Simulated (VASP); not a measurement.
## VASP inputs for LiBH4 (strained database structure)

INCAR

```
EDIFF = 1E-7
LASPH = .TRUE.
IBRION = -1
LCHARG = .FALSE.
LREAL = .FALSE.
METAGGA = R2SCAN
ALGO = Normal
NSW = 0
ISIF = 2
NBANDS = 14
ENCUT = 520
NELM = 120
ISMEAR = 0
PREC = Accurate
LWAVE = .FALSE.
SIGMA = 0.01
```

KPOINTS

```
KPOINTS created by Atomic Simulation Environment
0
Gamma
8 8 8
0 0 0
```

KPOINTS_OPT

```
special points
7
Reciprocal
0.0000000000 0.0000000000 0.0000000000 1
-0.5000000000 -0.5000000000 0.0000000000 1
-0.3750000000 -0.3750000000 0.2500000000 1
-0.3750000000 0.0000000000 0.3750000000 1
0.0000000000 0.0000000000 0.5000000000 1
-0.5000000000 -0.2500000000 0.2500000000 1
0.0000000000 0.5000000000 0.0000000000 1
```

POSCAR

```
Li B  H
 1.0000000000000000
    -0.0083879917000000    2.8433870066000000    2.8433870066000000
     2.8433870066000000   -0.0083879917000000    2.8433870066000000
     2.8349990149000002    2.8349990149000002    0.0000000000000000
 Li  B   H
   1   1   4
Cartesian
  0.0000000000000001  0.0000000000000001  0.1701883258951148
  2.8349990148999997  2.8349990148999997  2.8074841472853294
  2.1344972656821755  2.1344972656821755  2.1120689786802411
  2.1371111674195777  3.5328868623804213  3.5075623009451973
  3.5355007641178244  3.5355007641178244  2.1120689786802411
  3.5328868623804213  2.1371111674195777  3.5075623009451968
```

VASP ran with the recommended PBE PAW datasets (10 valence electrons in the cell).

Question: What does this run give?

Answer: gap between bands v and c 6.70 eV; least direct gap 7.06 eV; pressure 0.2 GPa; largest force 0.03 eV/Å.

Band v is the last that the valence electrons fill when counted band by band, and c is the next. Levels in eV from the top of v:

```
point    v−1      v     c   c+1
    Γ   0.00   0.00  8.25  9.38
    X  -0.98  -0.97  6.75  8.06
    K  -1.35  -0.76  7.45  8.96
    L  -0.35  -0.30  6.84  9.27
    W  -1.35  -0.98  8.43  9.26
```

Cost: the r2SCAN single point behind this (6 atoms in its input) took 3.4 min (wall time) on one MPI rank of Intel Xeon Platinum 8488C. Launch command: `mpirun -np 1 vasp_std`. The host was shared with other jobs.
